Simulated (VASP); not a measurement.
**How U changes CoGe**

Aim: follow the moments and the gap of CoGe as U grows. The start is a computed cell from the Materials Project.

Calculated with VASP 6.6.1; LDA, spin-polarised from a ferromagnetic start; plane waves and PAW (Ge, Co), in the first sound run; inputs show where later runs differ.

Most raw output is cut from this account.

### 1. Starting point

The structure is cubic, space group P2_13 (No. 198). Conventional cell: a = 4.579 Å, b = 4.579 Å, c = 4.579 Å, α = 90.00°, β = 90.00°, γ = 90.00°. Nearest to Ge lie 7 Co at 2.36 to 2.57 Å. Nearest to Co lie 7 Ge at 2.36 to 2.57 Å. Farther neighbours are not listed.

As a file:

```cif
data_structure
_symmetry_space_group_name_H-M 'P2_13'
_symmetry_Int_Tables_number 198
_cell_length_a 4.5795
_cell_length_b 4.5795
_cell_length_c 4.5795
_cell_angle_alpha 90.000
_cell_angle_beta 90.000
_cell_angle_gamma 90.000
_cell_volume 96.04
loop_
_atom_site_label
_atom_site_type_symbol
_atom_site_symmetry_multiplicity
_atom_site_Wyckoff_symbol
_atom_site_fract_x
_atom_site_fract_y
_atom_site_fract_z
_atom_site_occupancy
Ge1 Ge 4 a 0.16019 0.33981 0.66019 1
Co1 Co 4 a 0.86317 0.63683 0.36317 1
```

### 2. Series over U, start order fm, U 0

U penalises partly filled orbitals; repeating the run over U shows how far moments and gap depend on it.

The input, INCAR:

```
SYSTEM = CoGe
PREC = Normal
ENCUT = 350
EDIFF = 1E-06
NELM = 150
ISMEAR = 0
SIGMA = 0.05
LREAL = .FALSE.
ALGO = Normal
GGA = CA
NBANDS = 40
ISPIN = 2
MAGMOM = 0 0 0 0 2 2 2 2
LASPH = .TRUE.
LMAXMIX = 4
LORBIT = 11
LWAVE = .FALSE.
LCHARG = .FALSE.
KPAR = 2
AMIX = 0.2
BMIX = 1E-04
AMIX_MAG = 0.8
BMIX_MAG = 1E-04
NEDOS = 1200
```

The input, POSCAR:

```
CoGe
1.0
    4.5794746600      0.0000000000      0.0000000000
    0.0000000000      4.5794746600      0.0000000000
    0.0000000000      0.0000000000      4.5794746600
Ge Co
4 4
Direct
    0.1601917900      0.3398082100      0.6601917900
    0.3398082100      0.6601917900      0.1601917900
    0.6601917900      0.1601917900      0.3398082100
    0.8398082100      0.8398082100      0.8398082100
    0.8631693800      0.6368306200      0.3631693800
    0.6368306200      0.3631693800      0.8631693800
    0.3631693800      0.8631693800      0.6368306200
    0.1368306200      0.1368306200      0.1368306200
```

The input, KPOINTS:

```
Automatic mesh
0
Gamma
4 4 4
0 0 0
```

The projector-augmented-wave data sets are Ge and Co (LDA family, release 64).

On the command line:

```bash
> mpirun -np 2 vasp_std
```

Wall time 8.6 s (2 MPI ranks of Intel Xeon 6975P-C (Granite Rapids), shared host); peak memory 0.28 GiB.

The k-mesh is coarse for a metal. The data set Ge keeps the semicore shell frozen, which is cheaper and a little less accurate.

Numbers from this step:

```yaml
electronic_cycles: 15
electrons: 52
free_energy_toten: -56.0060 eV
energy_at_zero_smearing: -56.0046 eV
fermi_energy: 9.484 eV
moment_of_the_cell_from_the_last_line_of_the_log: 0 μB
metallic: yes
```

The spin moment in the PAW sphere vanishes on all atoms.

Energy at zero smearing: -56.00456 eV.

### 3. Series over U, start order AFM, U 0

This step: LDA, spin-polarised from an antiferromagnetic start; plane waves and PAW (Ge, Co) (VASP 6.6.1).

INCAR, as its differences from that of step 2:

```diff
@@ -12,3 +12,3 @@
 ISPIN = 2
-MAGMOM = 0 0 0 0 2 2 2 2
+MAGMOM = 0 0 0 0 2 -2 2 -2
 LASPH = .TRUE.
```

POSCAR is that of step 2.

KPOINTS is that of step 2.

On the command line:

```bash
> mpirun -np 2 vasp_std
```

Run time: 19 s. Hardware: 2 MPI ranks; peak memory 0.36 GiB; 35 s of CPU time.

Numbers from this step:

* electronic cycles: 16
* DOS at the Fermi level: 2.252 states/eV/cell

The density of states has structure finer than the step of the table below, so its rows give means over 0.5 eV, whole bins alone (the curve runs from -12.0 to 7.94 eV). Peaks (eV: height): total -2.43: 27.5, -2.18: 15.9, -1.09: 21.4, -0.34: 14.2; Ge s -11.80: 3.19, -11.47: 3.04, -8.88: 3.13, -7.71: 3.28; Ge p -6.45: 2.74, -4.27: 2.86, 3.42: 2.63, 5.35: 3.13; Ge d 3.42: 0.786, 6.77: 1.46, 7.02: 0.701, 7.52: 0.736; Co s -6.45: 1.61, 3.42: 1.53, 6.77: 1.20, 7.78: 0.776.

Means over bins of 0.084 eV. Table of density of states by energy, zero at the Fermi level; means over each step; values in states/eV/cell:

```csv
energy (eV),total,Ge s,Ge p,Ge d,Co s,Co p,Co d
-11.5,1.76,0.861,0.0772,0.00404,0.165,0.110,0.0294
-11.0,0.861,0.455,0.0320,0.00365,0.0302,0.0769,0.0218
-10.5,1.80,0.927,0.0912,0.00679,0.0493,0.152,0.0777
-10.0,0.791,0.356,0.0633,0.00295,0.0677,0.0491,0.0374
-9.5,1.67,0.731,0.146,0.00720,0.144,0.0958,0.100
-9.0,2.02,0.973,0.144,0.0134,0.0891,0.136,0.171
-8.5,1.89,0.885,0.148,0.0116,0.0842,0.109,0.200
-8.0,0.859,0.425,0.0467,0.00750,0.0480,0.0444,0.111
-7.5,1.06,0.563,0.0382,0.0102,0.0280,0.0488,0.172
-7.0,0.0469,9.2e-4,0.0138,3.4e-4,0.0105,0.00286,0.00279
-6.5,2.96,0.134,0.859,0.0189,0.501,0.158,0.332
-6.0,0.529,0.00779,0.166,0.00228,0.0503,0.0330,0.100
-5.5,3.77,0.147,1.09,0.0354,0.373,0.200,0.856
-5.0,2.26,0.0733,0.675,0.0234,0.217,0.217,0.434
-4.5,4.71,0.242,1.25,0.0591,0.277,0.393,1.28
-4.0,2.63,0.0978,0.632,0.0372,0.106,0.168,0.990
-3.5,4.90,0.0953,1.00,0.0662,0.0683,0.289,2.49
-3.0,7.22,0.111,0.995,0.126,0.122,0.338,4.30
-2.5,13.6,0.0673,1.02,0.230,0.114,0.552,9.67
-2.0,10.8,0.0384,0.699,0.184,0.0608,0.356,8.21
-1.5,8.88,0.0234,0.304,0.126,0.0149,0.127,7.63
-1.0,13.7,0.0416,0.204,0.179,0.0153,0.126,12.5
-0.5,9.12,0.0536,0.194,0.0806,0.0277,0.148,8.23
0.0,3.78,0.0490,0.146,0.0207,0.0282,0.0759,3.27
0.5,3.78,0.202,0.299,0.0334,0.0459,0.128,2.79
1.0,3.77,0.339,0.357,0.0421,0.0611,0.119,2.52
1.5,2.31,0.170,0.298,0.0316,0.0687,0.0901,1.41
2.0,5.73,0.644,0.995,0.116,0.227,0.271,2.68
2.5,2.87,0.297,0.587,0.0719,0.181,0.137,1.16
3.0,1.00,0.0225,0.226,0.0406,0.0997,0.0611,0.385
3.5,5.30,0.285,1.25,0.280,0.484,0.376,1.56
4.0,3.28,0.208,0.877,0.157,0.247,0.222,0.902
4.5,2.51,0.142,0.752,0.145,0.182,0.170,0.568
5.0,2.47,0.0612,0.735,0.183,0.187,0.221,0.528
5.5,5.26,0.158,1.73,0.352,0.412,0.552,0.885
6.0,1.57,0.0437,0.540,0.0965,0.123,0.108,0.316
6.5,3.08,0.0679,0.672,0.390,0.394,0.337,0.370
7.0,3.19,0.0550,0.676,0.483,0.239,0.441,0.316
7.5,2.84,0.104,0.626,0.404,0.246,0.330,0.359
```

Energy at zero smearing: -56.00455 eV.

### 4. Series over U, start order fm, U 1

This step: LDA, DFT+U (Co d 1 eV), spin-polarised from a ferromagnetic start; plane waves and PAW (Ge, Co) (VASP 6.6.1).

INCAR, as its differences from that of step 3:

```diff
@@ -12,3 +12,9 @@
 ISPIN = 2
-MAGMOM = 0 0 0 0 2 -2 2 -2
+MAGMOM = 0 0 0 0 2 2 2 2
+LDAU = .TRUE.
+LDAUTYPE = 2
+LDAUL = -1 2
+LDAUU = 0 1
+LDAUJ = 0 0
+LDAUPRINT = 1
 LASPH = .TRUE.
```

POSCAR is that of step 3.

KPOINTS is that of step 3.

On the command line:

```bash
> mpirun -np 2 vasp_std
```

It took 10 s on 2 MPI ranks; peak memory 0.29 GiB; 17 s of CPU time.

A U on the itinerant d states of such a compound is hard to justify; it moves the bands at the Fermi level.

Energy at zero smearing: -52.37383 eV.

### 5. Series over U, start order AFM, U 1

This step: LDA, DFT+U (Co d 1 eV), spin-polarised from an antiferromagnetic start; plane waves and PAW (Ge, Co) (VASP 6.6.1).

INCAR, as its differences from that of step 4:

```diff
@@ -12,3 +12,3 @@
 ISPIN = 2
-MAGMOM = 0 0 0 0 2 2 2 2
+MAGMOM = 0 0 0 0 2 -2 2 -2
 LDAU = .TRUE.
```

POSCAR is that of step 4.

KPOINTS is that of step 4.

On the command line:

```bash
> mpirun -np 2 vasp_std
```

The job ended after 20 s (2 MPI ranks; peak memory 0.37 GiB; 36 s of CPU time).

Energy at zero smearing: -52.37383 eV.

The run ends at a pressure of -7.57 GPa, with forces up to 0.100 eV/Å.

### 6. Series over U, start order fm, U 4

This step: LDA, DFT+U (Co d 4 eV), spin-polarised from a ferromagnetic start; plane waves and PAW (Ge, Co) (VASP 6.6.1).

INCAR, as its differences from that of step 5:

```diff
@@ -12,3 +12,3 @@
 ISPIN = 2
-MAGMOM = 0 0 0 0 2 -2 2 -2
+MAGMOM = 0 0 0 0 2 2 2 2
 LDAU = .TRUE.
@@ -16,3 +16,3 @@
 LDAUL = -1 2
-LDAUU = 0 1
+LDAUU = 0 4
 LDAUJ = 0 0
```

POSCAR is that of step 5.

KPOINTS is that of step 5.

On the command line:

```bash
> mpirun -np 2 vasp_std
```

Run time: 13 s. Hardware: 2 MPI ranks; peak memory 0.29 GiB.

The magnetic state follows from one typed start and may not be the lowest. A U on the itinerant d states of such a compound is hard to justify; it moves the bands at the Fermi level and favours large moments.

Spin moment in the PAW sphere by atom:

```csv
atom,spin moment in the PAW sphere (μB)
Ge1,-0.04
Ge2,-0.04
Ge3,-0.04
Ge4,-0.04
Co5,1.09
Co6,1.09
Co7,1.09
Co8,1.09
```

Energy at zero smearing: -42.03140 eV.

### 7. Series over U, start order AFM, U 4

This step: LDA, DFT+U (Co d 4 eV), spin-polarised from an antiferromagnetic start; plane waves and PAW (Ge, Co) (VASP 6.6.1).

INCAR, as its differences from that of step 6:

```diff
@@ -12,3 +12,3 @@
 ISPIN = 2
-MAGMOM = 0 0 0 0 2 2 2 2
+MAGMOM = 0 0 0 0 2 -2 2 -2
 LDAU = .TRUE.
```

POSCAR is that of step 6.

KPOINTS is that of step 6.

On the command line:

```bash
> mpirun -np 2 vasp_std
```

Run time: 35 s. Hardware: 2 MPI ranks; peak memory 0.36 GiB.

The gap is read on the k-mesh alone, so it is an upper bound where the band edges lie off the mesh.

A gap read on the k-mesh alone can miss the band edges.

Energy at zero smearing: -41.84169 eV.

### 8. Series over U, start order fm, U 4 (run 2)

This step: LDA, DFT+U (Co d 4 eV), spin-polarised from a ferromagnetic start; plane waves and PAW (Ge, Co) (VASP 6.6.1).

INCAR, as its differences from that of step 7:

```diff
@@ -12,8 +12,8 @@
 ISPIN = 2
-MAGMOM = 0 0 0 0 2 -2 2 -2
+MAGMOM = 0 0 0 0 2 2 2 2
 LDAU = .TRUE.
-LDAUTYPE = 2
+LDAUTYPE = 1
 LDAUL = -1 2
 LDAUU = 0 4
-LDAUJ = 0 0
+LDAUJ = 0 0.5
 LDAUPRINT = 1
```

POSCAR is that of step 7.

KPOINTS is that of step 7.

On the command line:

```bash
> mpirun -np 2 vasp_std
```

Wall time 20 s (2 MPI ranks); peak memory 0.29 GiB; 34 s of CPU time.

Energy at zero smearing: -43.69214 eV.

The run ends at a pressure of -2.59 GPa, with forces up to 0.015 eV/Å.

### 9. Series over U, start order AFM, U 4 (run 2)

This step: LDA, DFT+U (Co d 4 eV), spin-polarised from an antiferromagnetic start; plane waves and PAW (Ge, Co) (VASP 6.6.1).

INCAR, as its differences from that of step 8:

```diff
@@ -12,3 +12,3 @@
 ISPIN = 2
-MAGMOM = 0 0 0 0 2 2 2 2
+MAGMOM = 0 0 0 0 2 -2 2 -2
 LDAU = .TRUE.
```

POSCAR is that of step 8.

KPOINTS is that of step 8.

On the command line:

```bash
> mpirun -np 2 vasp_std
```

Elapsed: 29 s, on 2 MPI ranks; peak memory 0.36 GiB.

Spin moment in the PAW sphere by atom:

```csv
atom,spin moment in the PAW sphere (μB)
Ge1,0.014
Ge2,-0.014
Ge3,0.014
Ge4,-0.014
Co5,0.762
Co6,-0.762
Co7,0.762
Co8,-0.762
```

Energy at zero smearing: -43.54412 eV.

The run ends at a pressure of -8.24 GPa, with forces up to 0.18 eV/Å.

### 10. Series over U, start order fm, U 5

This step: LDA, DFT+U (Co d 5 eV), spin-polarised from a ferromagnetic start; plane waves and PAW (Ge, Co) (VASP 6.6.1).

INCAR, as its differences from that of step 9:

```diff
@@ -12,8 +12,8 @@
 ISPIN = 2
-MAGMOM = 0 0 0 0 2 -2 2 -2
+MAGMOM = 0 0 0 0 2 2 2 2
 LDAU = .TRUE.
-LDAUTYPE = 1
+LDAUTYPE = 2
 LDAUL = -1 2
-LDAUU = 0 4
-LDAUJ = 0 0.5
+LDAUU = 0 5
+LDAUJ = 0 0
 LDAUPRINT = 1
```

POSCAR is that of step 9.

KPOINTS is that of step 9.

On the command line:

```bash
> mpirun -np 2 vasp_std
```

It took 15 s on 2 MPI ranks; peak memory 0.29 GiB; 26 s of CPU time.

Energy at zero smearing: -39.14586 eV.

The run ends at a pressure of -3.09 GPa, with forces up to 0.053 eV/Å.

### 11. Series over U, start order AFM, U 5

This step: LDA, DFT+U (Co d 5 eV), spin-polarised from an antiferromagnetic start; plane waves and PAW (Ge, Co) (VASP 6.6.1).

INCAR, as its differences from that of step 10:

```diff
@@ -12,3 +12,3 @@
 ISPIN = 2
-MAGMOM = 0 0 0 0 2 2 2 2
+MAGMOM = 0 0 0 0 2 -2 2 -2
 LDAU = .TRUE.
```

POSCAR is that of step 10.

KPOINTS is that of step 10.

On the command line:

```bash
> mpirun -np 2 vasp_std
```

Elapsed: 2 min, on 2 MPI ranks; peak memory 0.37 GiB; 3.6 min of CPU time.

Energy at zero smearing: -38.70500 eV.

The run ends at a pressure of -5.57 GPa, with forces up to 0.30 eV/Å.

### 12. Summary

This step: DFT+U series, LDA; plane waves and PAW (VASP 6.6.1).

This step runs nothing: it gathers the runs above.

Energies at different U are not comparable. U series, by row:

```csv
U (eV),J (eV),LDAUTYPE,start,energy (eV/atom),mean moment (μB),gap on the mesh (eV),pressure (GPa)
0,0,-,fm,-7.001,0,0,-5.774
0,0,-,afm,-7.001,0,0,-5.854
1,0,2,fm,-6.547,0,0,-7.509
1,0,2,afm,-6.547,0,0,-7.572
4,0,2,fm,-5.254,1.093,0,-3.199
4,0,2,afm,-5.23,0.86,0.3032,-8.185
4,0.5,1,fm,-5.462,1.071,0,-2.589
4,0.5,1,afm,-5.443,0.762,0.1591,-8.242
5,0,2,fm,-4.893,1.14,0,-3.09
5,0,2,afm,-4.838,1.138,0.2099,-5.566
```

### 13. Outcome

| Property | Result |
| --- | --- |
| U = 0 eV, J = 0 eV, fm start | mean size of the moments 0.00 μB |
| U = 0 eV, J = 0 eV, afm start | mean size of the moments 0.00 μB |
| U = 1 eV, J = 0 eV, fm start | mean size of the moments 0.00 μB |
| U = 1 eV, J = 0 eV, afm start | mean size of the moments 0.00 μB |
| U = 4 eV, J = 0 eV, fm start | mean size of the moments 1.09 μB |
| U = 4 eV, J = 0 eV, afm start | mean size of the moments 0.86 μB |
| U = 4 eV, J = 0.5 eV, fm start | mean size of the moments 1.07 μB |
| U = 4 eV, J = 0.5 eV, afm start | mean size of the moments 0.76 μB |
| U = 5 eV, J = 0 eV, fm start | mean size of the moments 1.14 μB |
| U = 5 eV, J = 0 eV, afm start | mean size of the moments 1.14 μB |

In words: For the ferromagnetic start without J, from U = 0 to 5 eV the mean moment goes from 0.00 to 1.14 μB, the cell stays metallic, and the pressure goes from -5.8 to -3.1 GPa. A jump between neighbouring rows can also mean that the runs ended in different spin or orbital states. U acts inside the PAW spheres, so the same number means something else in a code with other projectors.

[Lines on the potential files, build, host, timing and source positions are cut from VASP's logs without a mark.]

[Logs are printed without paths, hosts, clocks, repeated set-up lines and the standing remarks that a program may print on its own settings, such as how far it seeks lower states.]

[Hosts, paths, dates, database ids (printed as entryN), source tags and the programs' standing remarks are cut or masked in the printed files.]

[Runs that stopped without an error message from VASP are left out.]

[In band tables of VASP the shares of atoms and orbitals are scaled to a sum of 1 inside the atoms' spheres.]
